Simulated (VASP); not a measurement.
A run of VASP 6.6.1:

Contents of INCAR:

```
ALGO = Normal ; EDIFF = 1E-7
ENCUT = 520 ; GGA = PE
ISIF = 2 ; ISMEAR = -1
ISPIN = 2 ; LASPH = T
LCHARG = F ; LMAXMIX = 4
LORBIT = 11 ; LREAL = F
LWAVE = F ; MAGMOM = 0 0 2 2 2 0 0
NBANDS = 46 ; NELM = 100
PREC = Accurate ; SIGMA = 0.05
```

The input KPOINTS:

```
k-points
0
Gamma
  6 6 6
```

File POSCAR:

```
In2Co3S2
1.0
    2.6584946312      1.5348825910      4.5552924536
   -2.6584946312      1.5348825910      4.5552924536
    0.0000000000     -3.0697651819      4.5552924536
In Co S
2 3 2
Direct
    0.4911030000      0.4920830000      0.5000050000
    0.0031430000     -0.0073590000      0.0193800000
    0.4923970000     -0.0003010000     -0.0002790000
    0.0078930000      0.4979200000     -0.0047670000
   -0.0130240000      0.0108680000      0.4969300000
    0.2852890000      0.2794300000      0.2802240000
    0.7264220000      0.7074800000      0.7248990000
```

Potentials or basis: VASP PAW PBE potentials, release 64 (In_d, Co, S).

Launch:

```console
$ cat potpaw_PBE.64/In_d/POTCAR potpaw_PBE.64/Co/POTCAR potpaw_PBE.64/S/POTCAR > POTCAR
$ mpirun -np 1 vasp_std > vasp.out
```

Hardware: 1 thread of Intel(R) Xeon(R) Platinum 8488C (Sapphire Rapids), on a shared host.

Question: Estimate the wall time of this run.

Answer: Run time: 24 min on 1 thread of Intel(R) Xeon(R) Platinum 8488C (Sapphire Rapids), on a shared host, peak memory 0.9 GiB. Counts: scf iterations 22, k points 112.
